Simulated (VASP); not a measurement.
# ZnNi (P4/mmm) in VASP: single point with PBEsol

Aim: the single point of ZnNi with PBEsol.

Everything below comes from runs of VASP 6.6.1. Logs are shortened: lines on timing, memory, paths and dates and some standing lists are left out, and cuts for length are marked.

### 1 The cell of the first run

The structure is tetragonal, space group P4/mmm (No. 123). The conventional cell has a = 2.754 Å, b = 2.754 Å, c = 3.214 Å, α = 90.00°, β = 90.00°, γ = 90.00°. Within 3.3 Å of Zn (site symmetry 4/mmm) lie 8 Ni at 2.52 Å and 6 Zn at 2.75 to 3.21 Å. Within 3.3 Å of Ni (site symmetry 4/mmm) lie 8 Zn at 2.52 Å and 6 Ni at 2.75 to 3.21 Å.

### 2 Single point, PBEsol

Input file INCAR:

```
PREC = Accurate
ENCUT = 520
EDIFF = 1E-6
ISMEAR = 0
SIGMA = 0.15
LREAL = False
LASPH = True
NELM = 100
ALGO = Fast
ISIF = 2
LWAVE = False
LCHARG = False
GGA = PS
NBANDS = 18
```

Input file KPOINTS:

```
Automatic mesh
0
Gamma
  20 20 16
```

Input file POSCAR:

```
ZnNi
1.0
    2.7541809127      0.0000000000      0.0000000000
    0.0000000000      2.7541809127      0.0000000000
    0.0000000000      0.0000000000      3.2140000000
Zn Ni
1 1
Direct
    0.5000000000      0.5000000000      0.5000000000
    0.0000000000      0.0000000000      0.0000000000
```

Potentials or basis: VASP PAW PBE potentials, release 64 (Zn, Ni).

Run with:

```sh
> cat potpaw_PBE.64/Zn/POTCAR potpaw_PBE.64/Ni/POTCAR > POTCAR
> mpirun -np 1 vasp_std > vasp.out
```

OUTCAR:

```text
PREC = Accurate
   ENCUT = 520
   EDIFF = 1E-6
   ISMEAR = 0
   LREAL = False
   LASPH = True
   NELM = 100
   ISIF = 2
   GGA = PS

 ion  position               nearest neighbor table
   1  0.500  0.500  0.500-   2 2.52   2 2.52   2 2.52   2 2.52   2 2.52   2 2.52   2 2.52   2 2.52

   2  0.000  0.000  0.000-   1 2.52   1 2.52   1 2.52   1 2.52   1 2.52   1 2.52   1 2.52   1 2.52

  LATTYP: Found a simple tetragonal cell.
 ALAT       =     2.7541809127
 C/A-ratio  =     1.1669531167

  Lattice vectors:

 A1 = (   2.7541809127,   0.0000000000,   0.0000000000)
 A2 = (   0.0000000000,   2.7541809127,   0.0000000000)
 A3 = (   0.0000000000,   0.0000000000,   3.2140000000)

Analysis of symmetry for initial positions (statically):
=====================================================================
 Subroutine PRICEL returns:
 Original cell was already a primitive cell.

 Routine SETGRP: Setting up the symmetry group for a
 simple tetragonal supercell.

 Subroutine GETGRP returns: Found 16 space group operations
 (whereof 16 operations were pure point group operations)
 out of a pool of 16 trial point group operations.

The static configuration has the point symmetry D_4h.

Analysis of symmetry for dynamics (positions and initial velocities):
=====================================================================
 Subroutine PRICEL returns:
 Original cell was already a primitive cell.

 Routine SETGRP: Setting up the symmetry group for a
 simple tetragonal supercell.

 Subroutine GETGRP returns: Found 16 space group operations
 (whereof 16 operations were pure point group operations)
 out of a pool of 16 trial point group operations.

The dynamic configuration has the point symmetry D_4h.

 Subroutine INISYM returns: Found 16 space group operations
 (whereof 16 operations are pure point group operations),
 and found     1 'primitive' translations

----------------------------------------------------------------------------------------

                                     Primitive cell

  volume of cell :      24.3798

  direct lattice vectors                    reciprocal lattice vectors
     2.754180913  0.000000000  0.000000000     0.363084355  0.000000000  0.000000000
     0.000000000  2.754180913  0.000000000     0.000000000  0.363084355  0.000000000
[... 82 lines left out ...]
   LASPH  =      T    aspherical Exc in radial PAW
   ENCUT  =  520.0 eV  38.22 Ry    6.18 a.u.   5.12  5.12  5.98*2*pi/ulx,y,z
   NELM   =    100;   NELMIN=  2; NELMDL= -5     # of ELM steps
   EDIFF  = 0.1E-05   stopping-criterion for ELM
   LREAL  =      F    real-space projection
   EDIFFG = 0.1E-04   stopping-criterion for IOM
   NSW    =      0    number of steps for IOM
   IBRION =     -1    ionic relax: 0-MD 1-quasi-New 2-CG
   NFREE  =      0    steps in history (QN), initial steepest desc. (CG)
   ISIF   =      2    stress and relaxation
   ISYM   =      2    0-nonsym 1-usesym 2-fastsym
   POTIM  = 0.5000    time-step for ionic-motion
   TEBEG  =    0.0;   TEEND  =   0.0 temperature during run
   PSTRESS=    0.0 pullay stress
   NELECT =      22.0000    total number of electrons
   NUPDOWN=      -1.0000    fix difference up-down
   EMIN   =  10.00;   EMAX   =-10.00  energy-range for DOS
   EFERMI =   0.00;   METHOD = LEGACY
   ISMEAR =     0;   SIGMA  =   0.15  broadening in eV -4-tet -1-fermi 0-gaus
   EFERMI_NEDOS =   21; number of points for ismear=-14 and -15
   IALGO  =     68    algorithm
   IMIX   =      4    mixing-type and parameters
     AMIX     =   0.40;   BMIX     =  1.00
     AMIX_MAG =   1.60;   BMIX_MAG =  1.00
  volume/ion in A,a.u.               =      12.19        82.26
  Fermi-wavevector in a.u.,A,eV,Ry     =   1.581996  2.989539 34.051467  2.502712
  Thomas-Fermi vector in A             =   2.681987
   LORBIT       =      0    0 simple, 1 ext, 2 COOP (PROOUT), +10 PAW based schemes
   GGA     = PS    functional components
   LHFCALC =     F    Hartree Fock is set to
   AEXX    =    0.0000 exact exchange contribution
   IVDW    =     0    specifies the selected vdW correction
   LEPSILON=     F    determine dielectric tensor
   LRPA    =     F    only Hartree local field effects (RPA)
 non-spin polarized calculation
 RMM-DIIS sequential band-by-band and
 Gauss-broadening in eV      SIGMA  =   0.15
  energy-cutoff  :      520.00
  volume of cell :       24.38
 maximum number of plane-waves:       672
   NGX = 11   NGY = 11   NGZ = 11

 number of electron      21.9999996 magnetization

 Free energy of the ion-electron system (eV)
  ---------------------------------------------------
  ext. energy  EPLUGINS =         0.00000000
  ---------------------------------------------------
  free energy    TOTEN  =        -8.23592477 eV

  energy without entropy =       -8.22905151  energy(sigma->0) =       -8.23248814

 E-fermi :   5.7840     XC(G=0): -12.8284

 val. band max:        5.7829520121   @ k =   0.3500   0.2000   0.5000
 cond. band min:       5.7931717729   @ k =   0.2500   0.0500   0.3750
 fundamental gap:      0.0102197609
 Fermi energy:         5.7840443271

 k-point     1 :       0.0000    0.0000    0.0000
  band No.  band energies     occupation
      1      -4.2121      2.00000
      2      -1.7867      2.00000
      3      -1.7007      2.00000
      4      -0.9723      2.00000
      5      -0.9723      2.00000
      6      -0.8182      2.00000
[... 481 lines left out ...]
      5      -0.9734      2.00000
      6      -0.9348      2.00000
[... 10 lines left out ...]
     17      24.6920      0.00000
     18      25.1098      0.00000

 [... further k-points ...]

------------------------ aborting loop because EDIFF is reached ----------------------------------------

  FORCE on cell =-STRESS in cart. coord.  units (eV):
  Direction    XX          YY          ZZ          XY          YZ          ZX
  --------------------------------------------------------------------------------------
  -------------------------------------------------------------------------------------
  Total       -1.3376912     -1.3376912     -1.1371319      0.0000000     -0.0000000      0.0000000
  in kB      -87.9094666    -87.9094666    -74.7292491      0.0000000     -0.0000000      0.0000000
  external PRESSURE =     -83.5160608 kB  Pullay stress =       0.0000000 kB

 VOLUME and BASIS-vectors are now :
 -----------------------------------------------------------------------------
  energy-cutoff  :      520.00
  volume of cell :       24.38
      direct lattice vectors                 reciprocal lattice vectors
     2.754180913  0.000000000  0.000000000     0.363084355  0.000000000  0.000000000
     0.000000000  2.754180913  0.000000000     0.000000000  0.363084355  0.000000000
     0.000000000  0.000000000  3.214000000     0.000000000  0.000000000  0.311138768

 POSITION                                       TOTAL-FORCE (eV/Angst)
 -----------------------------------------------------------------------------------
      1.37709      1.37709      1.60700         0.000000      0.000000      0.000000
      0.00000      0.00000      0.00000         0.000000      0.000000      0.000000
 -----------------------------------------------------------------------------------
    total drift:                               -0.000000      0.000000      0.000000

  FREE ENERGIE OF THE ION-ELECTRON SYSTEM (eV)
  ---------------------------------------------------
  free  energy   TOTEN  =        -8.2359247749 eV

  energy  without entropy=       -8.2290515082  energy(sigma->0) =       -8.23248814
```

stdout:

```text
POSCAR found type information on POSCAR ZnNi
 POSCAR found :  2 types and       2 ions
 scaLAPACK will be used
 -----------------------------------------------------------------------------
|                                                                             |
|                                                                             |
|     You enforced a specific xc type in the INCAR file but a different       |
|     I HOPE YOU KNOW WHAT YOU ARE DOING!                                     |
|                                                                             |
 -----------------------------------------------------------------------------

 LDA part: xc-table for (Slater+PW92), standard interpolation
 POSCAR, INCAR and KPOINTS ok, starting setup
 FFT: planning ... GRIDC
 FFT: planning ... GRID_SOFT
 FFT: planning ... GRID
 WAVECAR not read
 entering main loop
```

Wall time 2.6 min (1 thread of Oxide Virtual Turin-like, shared host); peak memory 0.33 GiB.

Results:

```yaml
Free_energy: -8.2359 eV
Pressure: -8.4 GPa
Band_gap_on_the_k_mesh: zero (bands 11 and 12 overlap by 5.65 eV)
```

Caveat: the cell stands under tension; the PAW data sets were made with another functional, which shifts forces and pressure a little. Spin polarisation is off, so any magnetic state and its effect on volume and gap are missing.
